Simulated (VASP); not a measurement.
# LaAg (P4/mmm) in VASP: single point with PBEsol

Aim: the single point of LaAg with PBEsol.

Everything below comes from runs of VASP 6.6.1. Logs are shortened: lines on timing, memory, paths and dates and some standing lists are left out, and cuts for length are marked.

### Step 1. The structure

It takes space group P4/mmm (No. 123, tetragonal). Conventional cell: a = 3.808 Å, b = 3.808 Å, c = 3.818 Å, α = 90.00°, β = 90.00°, γ = 90.00°. Around La (site symmetry 4/mmm) lie 8 Ag at 3.30 Å. Around Ag (site symmetry 4/mmm) lie 8 La at 3.30 Å.

The cell comes from a database or a generator and needn't be the stable form of this composition.

### Step 2. Single point, PBEsol, collinear spin, zero start

Input file INCAR:

```
PREC     = Accurate       # precision mode
ENCUT    = 520            # plane-wave cutoff, eV
EDIFF    = 1E-6           # SCF threshold, eV
ISMEAR   = -1             # smearing method
SIGMA    = 0.1            # smearing width, eV
LREAL    = False          # projectors in reciprocal space
LASPH    = True           # aspherical terms in the spheres
NELM     = 150            # most SCF steps
ALGO     = Normal         # electronic algorithm
ISIF     = 2              # what is computed and relaxed
LWAVE    = False          # write WAVECAR
LCHARG   = False          # write CHGCAR
ISPIN    = 2              # spin polarisation
MAGMOM   = 0 0            # initial moments
LORBIT   = 11             # projections on sites
LMAXMIX  = 6              # l up to which the mixer works
GGA      = PS             # functional
NBANDS   = 22             # bands
```

Input file KPOINTS:

```
regular mesh
0
Gamma
  7 7 7
```

Input file POSCAR:

```
LaAg
1.0
    3.8079890000      0.0000000000      0.0000000000
    0.0000000000      3.8079890000      0.0000000000
    0.0000000000      0.0000000000      3.8182810000
La Ag
1 1
Direct
    0.5000000000      0.5000000000      0.5000000000
    0.0000000000      0.0000000000      0.0000000000
```

Potentials or basis: VASP PAW PBE potentials, release 64 (La, Ag).

The run is started by

```console
$ cat potpaw_PBE.64/La/POTCAR potpaw_PBE.64/Ag/POTCAR > POTCAR
$ mpirun -np 1 vasp_std > vasp.out
```

OUTCAR:

```text
PREC = Accurate
   ENCUT = 520
   EDIFF = 1E-6
   ISMEAR = -1
   LREAL = False
   LASPH = True
   NELM = 150
   ISIF = 2
   ISPIN = 2
   LORBIT = 11
   GGA = PS

 ion  position               nearest neighbor table
   1  0.500  0.500  0.500-   2 3.30   2 3.30   2 3.30   2 3.30   2 3.30   2 3.30   2 3.30   2 3.30

   2  0.000  0.000  0.000-   1 3.30   1 3.30   1 3.30   1 3.30   1 3.30   1 3.30   1 3.30   1 3.30

  LATTYP: Found a simple tetragonal cell.
 ALAT       =     3.8079890000
 C/A-ratio  =     1.0027027389

  Lattice vectors:

 A1 = (   3.8079890000,   0.0000000000,   0.0000000000)
 A2 = (   0.0000000000,   3.8079890000,   0.0000000000)
 A3 = (   0.0000000000,   0.0000000000,   3.8182810000)

Analysis of symmetry for initial positions (statically):
=====================================================================
 Subroutine PRICEL returns:
 Original cell was already a primitive cell.

 Routine SETGRP: Setting up the symmetry group for a
 simple tetragonal supercell.

 Subroutine GETGRP returns: Found 16 space group operations
 (whereof 16 operations were pure point group operations)
 out of a pool of 16 trial point group operations.

The static configuration has the point symmetry D_4h.

Analysis of symmetry for dynamics (positions and initial velocities):
=====================================================================
 Subroutine PRICEL returns:
 Original cell was already a primitive cell.

 Routine SETGRP: Setting up the symmetry group for a
 simple tetragonal supercell.

 Subroutine GETGRP returns: Found 16 space group operations
 (whereof 16 operations were pure point group operations)
 out of a pool of 16 trial point group operations.

The dynamic configuration has the point symmetry D_4h.

Analysis of structural, dynamic, and magnetic symmetry:
=====================================================================
 Subroutine PRICEL returns:
 Original cell was already a primitive cell.

 Routine SETGRP: Setting up the symmetry group for a
 simple tetragonal supercell.

 Subroutine GETGRP returns: Found 16 space group operations
 (whereof 16 operations were pure point group operations)
 out of a pool of 16 trial point group operations.

The overall configuration has the point symmetry D_4h.

 Subroutine INISYM returns: Found 16 space group operations
 (whereof 16 operations are pure point group operations),
 and found     1 'primitive' translations

----------------------------------------------------------------------------------------

                                     Primitive cell

  volume of cell :      55.3681

  direct lattice vectors                    reciprocal lattice vectors
     3.807989000  0.000000000  0.000000000     0.262605801  0.000000000  0.000000000
     0.000000000  3.807989000  0.000000000     0.000000000  0.262605801  0.000000000
     0.000000000  0.000000000  3.818281000     0.000000000  0.000000000  0.261897959

  length of vectors
     3.807989000  3.807989000  3.818281000     0.262605801  0.262605801  0.261897959

  position of ions in fractional coordinates (direct lattice)
     0.500000000  0.500000000  0.500000000
     0.000000000  0.000000000  0.000000000

  ion indices of the primitive-cell ions
   primitive index   ion index
                 1           1
                 2           2

----------------------------------------------------------------------------------------

 KPOINTS: regular mesh

Automatic generation of k-mesh.
 Grid dimensions read from file:
 generate k-points for:    7    7    7

 Generating k-lattice:

  Cartesian coordinates                     Fractional coordinates (reciprocal lattice)
     0.037515114  0.000000000  0.000000000     0.142857143  0.000000000  0.000000000
     0.000000000  0.037515114  0.000000000     0.000000000  0.142857143  0.000000000
     0.000000000  0.000000000  0.037413994     0.000000000  0.000000000  0.142857143

  Length of vectors
     0.037515114  0.037515114  0.037413994

  Shift w.r.t. Gamma in fractional coordinates (k-lattice)
     0.000000000  0.000000000  0.000000000

 Subroutine IBZKPT returns following result:
 ===========================================

 Found     40 irreducible k-points:

 Following reciprocal coordinates:
            Coordinates               Weight
  0.000000  0.000000  0.000000      1.000000
  0.142857  0.000000  0.000000      4.000000
  0.285714  0.000000  0.000000      4.000000
  0.428571  0.000000  0.000000      4.000000
  0.142857  0.142857  0.000000      4.000000
  0.285714  0.142857  0.000000      8.000000
[... 16 lines left out ...]
  0.285714  0.000000  0.285714      8.000000
  0.428571  0.000000  0.285714      8.000000
 [... further k-points ...]
   k-points           NKPTS =     40   k-points in BZ     NKDIM =     40   number of bands    NBANDS=     22
   number of dos      NEDOS =    301   number of ions     NIONS =      2
   total plane-waves  NPLWV =  21952
   dimension x,y,z NGX =    28 NGY =   28 NGZ =   28
   dimension x,y,z NGXF=    56 NGYF=   56 NGZF=   56
   ions per type =               1   1
   NGX,Y,Z   is equivalent  to a cutoff of  12.22, 12.22, 12.19 a.u.
   NGXF,Y,Z  is equivalent  to a cutoff of  24.45, 24.45, 24.38 a.u.
 SYSTEM =  unknown system
   PREC   = accura    normal or accurate (medium, high low for compatibility)
   ISTART =      0    job   : 0-new  1-cont  2-samecut
   ICHARG =      2    charge: 1-file 2-atom 10-const
   ISPIN  =      2    spin polarized calculation?
   LNONCOLLINEAR =      F non collinear calculations
   LSORBIT =      F    spin-orbit coupling
   LASPH  =      T    aspherical Exc in radial PAW
   ENCUT  =  520.0 eV  38.22 Ry    6.18 a.u.   7.08  7.08  7.10*2*pi/ulx,y,z
   NELM   =    150;   NELMIN=  2; NELMDL= -5     # of ELM steps
   EDIFF  = 0.1E-05   stopping-criterion for ELM
   LREAL  =      F    real-space projection
   EDIFFG = 0.1E-04   stopping-criterion for IOM
   NSW    =      0    number of steps for IOM
   IBRION =     -1    ionic relax: 0-MD 1-quasi-New 2-CG
   NFREE  =      0    steps in history (QN), initial steepest desc. (CG)
   ISIF   =      2    stress and relaxation
   ISYM   =      2    0-nonsym 1-usesym 2-fastsym
   POTIM  = 0.5000    time-step for ionic-motion
   TEBEG  =    0.0;   TEEND  =   0.0 temperature during run
   PSTRESS=    0.0 pullay stress
   NELECT =      22.0000    total number of electrons
   NUPDOWN=      -1.0000    fix difference up-down
   EMIN   =  10.00;   EMAX   =-10.00  energy-range for DOS
   EFERMI =   0.00;   METHOD = LEGACY
   ISMEAR =    -1;   SIGMA  =   0.10  broadening in eV -4-tet -1-fermi 0-gaus
   EFERMI_NEDOS =   21; number of points for ismear=-14 and -15
   IALGO  =     38    algorithm
   IMIX   =      4    mixing-type and parameters
     AMIX     =   0.40;   BMIX     =  1.00
     AMIX_MAG =   1.60;   BMIX_MAG =  1.00
  volume/ion in A,a.u.               =      27.68       186.82
  Fermi-wavevector in a.u.,A,eV,Ry     =   1.203546  2.274372 19.708347  1.448523
  Thomas-Fermi vector in A             =   2.339296
   LORBIT       =     11    0 simple, 1 ext, 2 COOP (PROOUT), +10 PAW based schemes
   GGA     = PS    functional components
   LHFCALC =     F    Hartree Fock is set to
   AEXX    =    0.0000 exact exchange contribution
   IVDW    =     0    specifies the selected vdW correction
   LEPSILON=     F    determine dielectric tensor
   LRPA    =     F    only Hartree local field effects (RPA)
 spin polarized calculation
  energy-cutoff  :      520.00
  volume of cell :       55.37
 maximum number of plane-waves:      1503
   NGX = 15   NGY = 15   NGZ = 15

 number of electron      22.0000003 magnetization       0.0000773

 number of electron      22.0000003 magnetization      -0.0000551

 Free energy of the ion-electron system (eV)
  ---------------------------------------------------
  ext. energy  EPLUGINS =         0.00000000
  ---------------------------------------------------
  free energy    TOTEN  =        -9.11008198 eV

  energy without entropy =       -9.02912274  energy(sigma->0) =       -9.06960236

 E-fermi :   7.8712     XC(G=0): -10.4590

 val. band max:        7.8601903552   @ k =   0.0000   0.0000   0.2857
 cond. band min:       7.8815295728   @ k =   0.2857   0.0000   0.0000
 fundamental gap:      0.0213392176
 Fermi energy:         7.8711730228

 spin component 1

 k-point     1 :       0.0000    0.0000    0.0000
  band No.  band energies     occupation
      1     -25.2412      1.00000
      2      -8.6091      1.00000
      3      -8.6016      1.00000
      4      -8.6016      1.00000
      5       2.6361      1.00000
      6       2.6483      1.00000
[... 14 lines left out ...]
     21      12.3537      0.00000
     22      12.3685      0.00000

 k-point     2 :       0.1429    0.0000    0.0000
  band No.  band energies     occupation
      1     -25.2305      1.00000
      2      -8.7476      1.00000
      3      -8.5989      1.00000
      4      -8.5915      1.00000
      5       2.6893      1.00000
      6       2.7684      1.00000
[... 14 lines left out ...]
     21      11.4421      0.00000
     22      12.3151      0.00000

 k-point     3 :       0.2857    0.0000    0.0000
  band No.  band energies     occupation
      1     -25.2065      1.00000
      2      -9.0568      1.00000
      3      -8.5761      1.00000
      4      -8.5687      1.00000
      5       2.7857      1.00000
      6       3.0319      1.00000
[... 14 lines left out ...]
     21      10.3691      0.00000
     22      12.2273      0.00000
[... 476 lines left out ...]
 k-point    23 :       0.2857    0.0000    0.2857
  band No.  band energies     occupation
      1     -25.1743      1.00000
      2      -9.0121      1.00000
      3      -8.9718      1.00000
      4      -8.5283      1.00000
      5       2.8589      1.00000
      6       2.9745      1.00000
[... 14 lines left out ...]
     21      10.5212      0.00000
     22      11.4871      0.00000

 k-point    24 :       0.4286    0.0000    0.2857
  band No.  band energies     occupation
      1     -25.1557      1.00000
      2      -9.2115      1.00000
      3      -8.9537      1.00000
      4      -8.5049      1.00000
      5       2.8455      1.00000
      6       2.9042      1.00000
[... 14 lines left out ...]
     21      10.4173      0.00000
     22      11.4220      0.00000

 [... further k-points ...]

 spin component 2

 k-point     1 :       0.0000    0.0000    0.0000
  band No.  band energies     occupation
      1     -25.2409      1.00000
      2      -8.6091      1.00000
      3      -8.6017      1.00000
      4      -8.6017      1.00000
      5       2.6362      1.00000
      6       2.6483      1.00000
[... 14 lines left out ...]
     21      12.3537      0.00000
     22      12.3685      0.00000

 k-point     2 :       0.1429    0.0000    0.0000
  band No.  band energies     occupation
      1     -25.2303      1.00000
      2      -8.7477      1.00000
      3      -8.5990      1.00000
      4      -8.5916      1.00000
      5       2.6893      1.00000
      6       2.7684      1.00000
[... 14 lines left out ...]
     21      11.4421      0.00000
     22      12.3151      0.00000

 k-point     3 :       0.2857    0.0000    0.0000
  band No.  band energies     occupation
      1     -25.2062      1.00000
      2      -9.0569      1.00000
      3      -8.5762      1.00000
      4      -8.5687      1.00000
      5       2.7857      1.00000
      6       3.0319      1.00000
[... 14 lines left out ...]
     21      10.3693      0.00000
     22      12.2272      0.00000
[... 476 lines left out ...]
 k-point    23 :       0.2857    0.0000    0.2857
  band No.  band energies     occupation
      1     -25.1740      1.00000
      2      -9.0122      1.00000
      3      -8.9719      1.00000
      4      -8.5283      1.00000
      5       2.8589      1.00000
      6       2.9745      1.00000
[... 14 lines left out ...]
     21      10.5213      0.00000
     22      11.4871      0.00000

 k-point    24 :       0.4286    0.0000    0.2857
  band No.  band energies     occupation
      1     -25.1554      1.00000
      2      -9.2116      1.00000
      3      -8.9538      1.00000
      4      -8.5050      1.00000
      5       2.8455      1.00000
      6       2.9042      1.00000
[... 14 lines left out ...]
     21      10.4174      0.00000
     22      11.4220      0.00000

 [... further k-points ...]
[... 5 lines left out ...]
  --------------------------------------------------------------------------------------
  -------------------------------------------------------------------------------------
  Total       -0.8722345     -0.8722345     -0.8739232      0.0000000      0.0000000      0.0000000
  in kB      -25.2397219    -25.2397219    -25.2885890      0.0000000      0.0000000      0.0000000
  external PRESSURE =     -25.2560109 kB  Pullay stress =       0.0000000 kB

 VOLUME and BASIS-vectors are now :
 -----------------------------------------------------------------------------
  energy-cutoff  :      520.00
  volume of cell :       55.37
      direct lattice vectors                 reciprocal lattice vectors
     3.807989000  0.000000000  0.000000000     0.262605801  0.000000000  0.000000000
     0.000000000  3.807989000  0.000000000     0.000000000  0.262605801  0.000000000
     0.000000000  0.000000000  3.818281000     0.000000000  0.000000000  0.261897959

 POSITION                                       TOTAL-FORCE (eV/Angst)
 -----------------------------------------------------------------------------------
      1.90399      1.90399      1.90914         0.000000      0.000000      0.000000
      0.00000      0.00000      0.00000         0.000000      0.000000      0.000000
 -----------------------------------------------------------------------------------
    total drift:                               -0.000000      0.000000      0.000000

  FREE ENERGIE OF THE ION-ELECTRON SYSTEM (eV)
  ---------------------------------------------------
  free  energy   TOTEN  =        -9.1100819778 eV

  energy  without entropy=       -9.0291227356  energy(sigma->0) =       -9.06960236

 total charge

# of ion       s       p       d       f       tot
--------------------------------------------------
    1        2.076   5.590   0.727   0.100   8.493
    2        0.559   0.251   9.063   0.000   9.872
--------------------------------------------------
tot          2.635   5.841   9.790   0.100  18.366

 magnetization (x)

# of ion       s       p       d       f       tot
--------------------------------------------------
    1        0.000  -0.000  -0.000   0.000   0.000
    2       -0.000   0.000  -0.000   0.000  -0.000
--------------------------------------------------
tot          0.000   0.000  -0.000   0.000   0.000
```

It took 2 min on 1 thread of Intel Xeon 8259CL, shared host; peak memory 0.24 GiB.

What came out:

```
Free energy                                           : -9.1101 eV
Pressure                                              : -2.5 GPa
Band gap on the k mesh                                : none (metal or under the smearing width)
Net moment                                            : 0.00 μB per cell
Valence electrons inside the program's atomic spheres : La 8.49; Ag 9.87
```

Levels at points of the mesh, in eV from the Fermi level:
Spin up:
| k point | band 8 | band 9 | band 10 | band 11 | band 12 | band 13 | band 14 | band 15 |
| --- | --- | --- | --- | --- | --- | --- | --- | --- |
| (0.00, 0.00, 0.00) | -4.62 | -4.62 | -4.62 | 0.13 | 0.14 | 1.58 | 1.58 | 1.58 |
Spin down:
```
           k point  band 9  band 10  band 11  band 12  band 13  band 14
(0.00, 0.00, 0.00)   -4.62    -4.62     0.13     0.14     1.58     1.58
```

Caveat: the PAW data sets were made with another functional, which shifts forces and pressure a little. The run has no spin-orbit coupling, so splittings on La are missing.
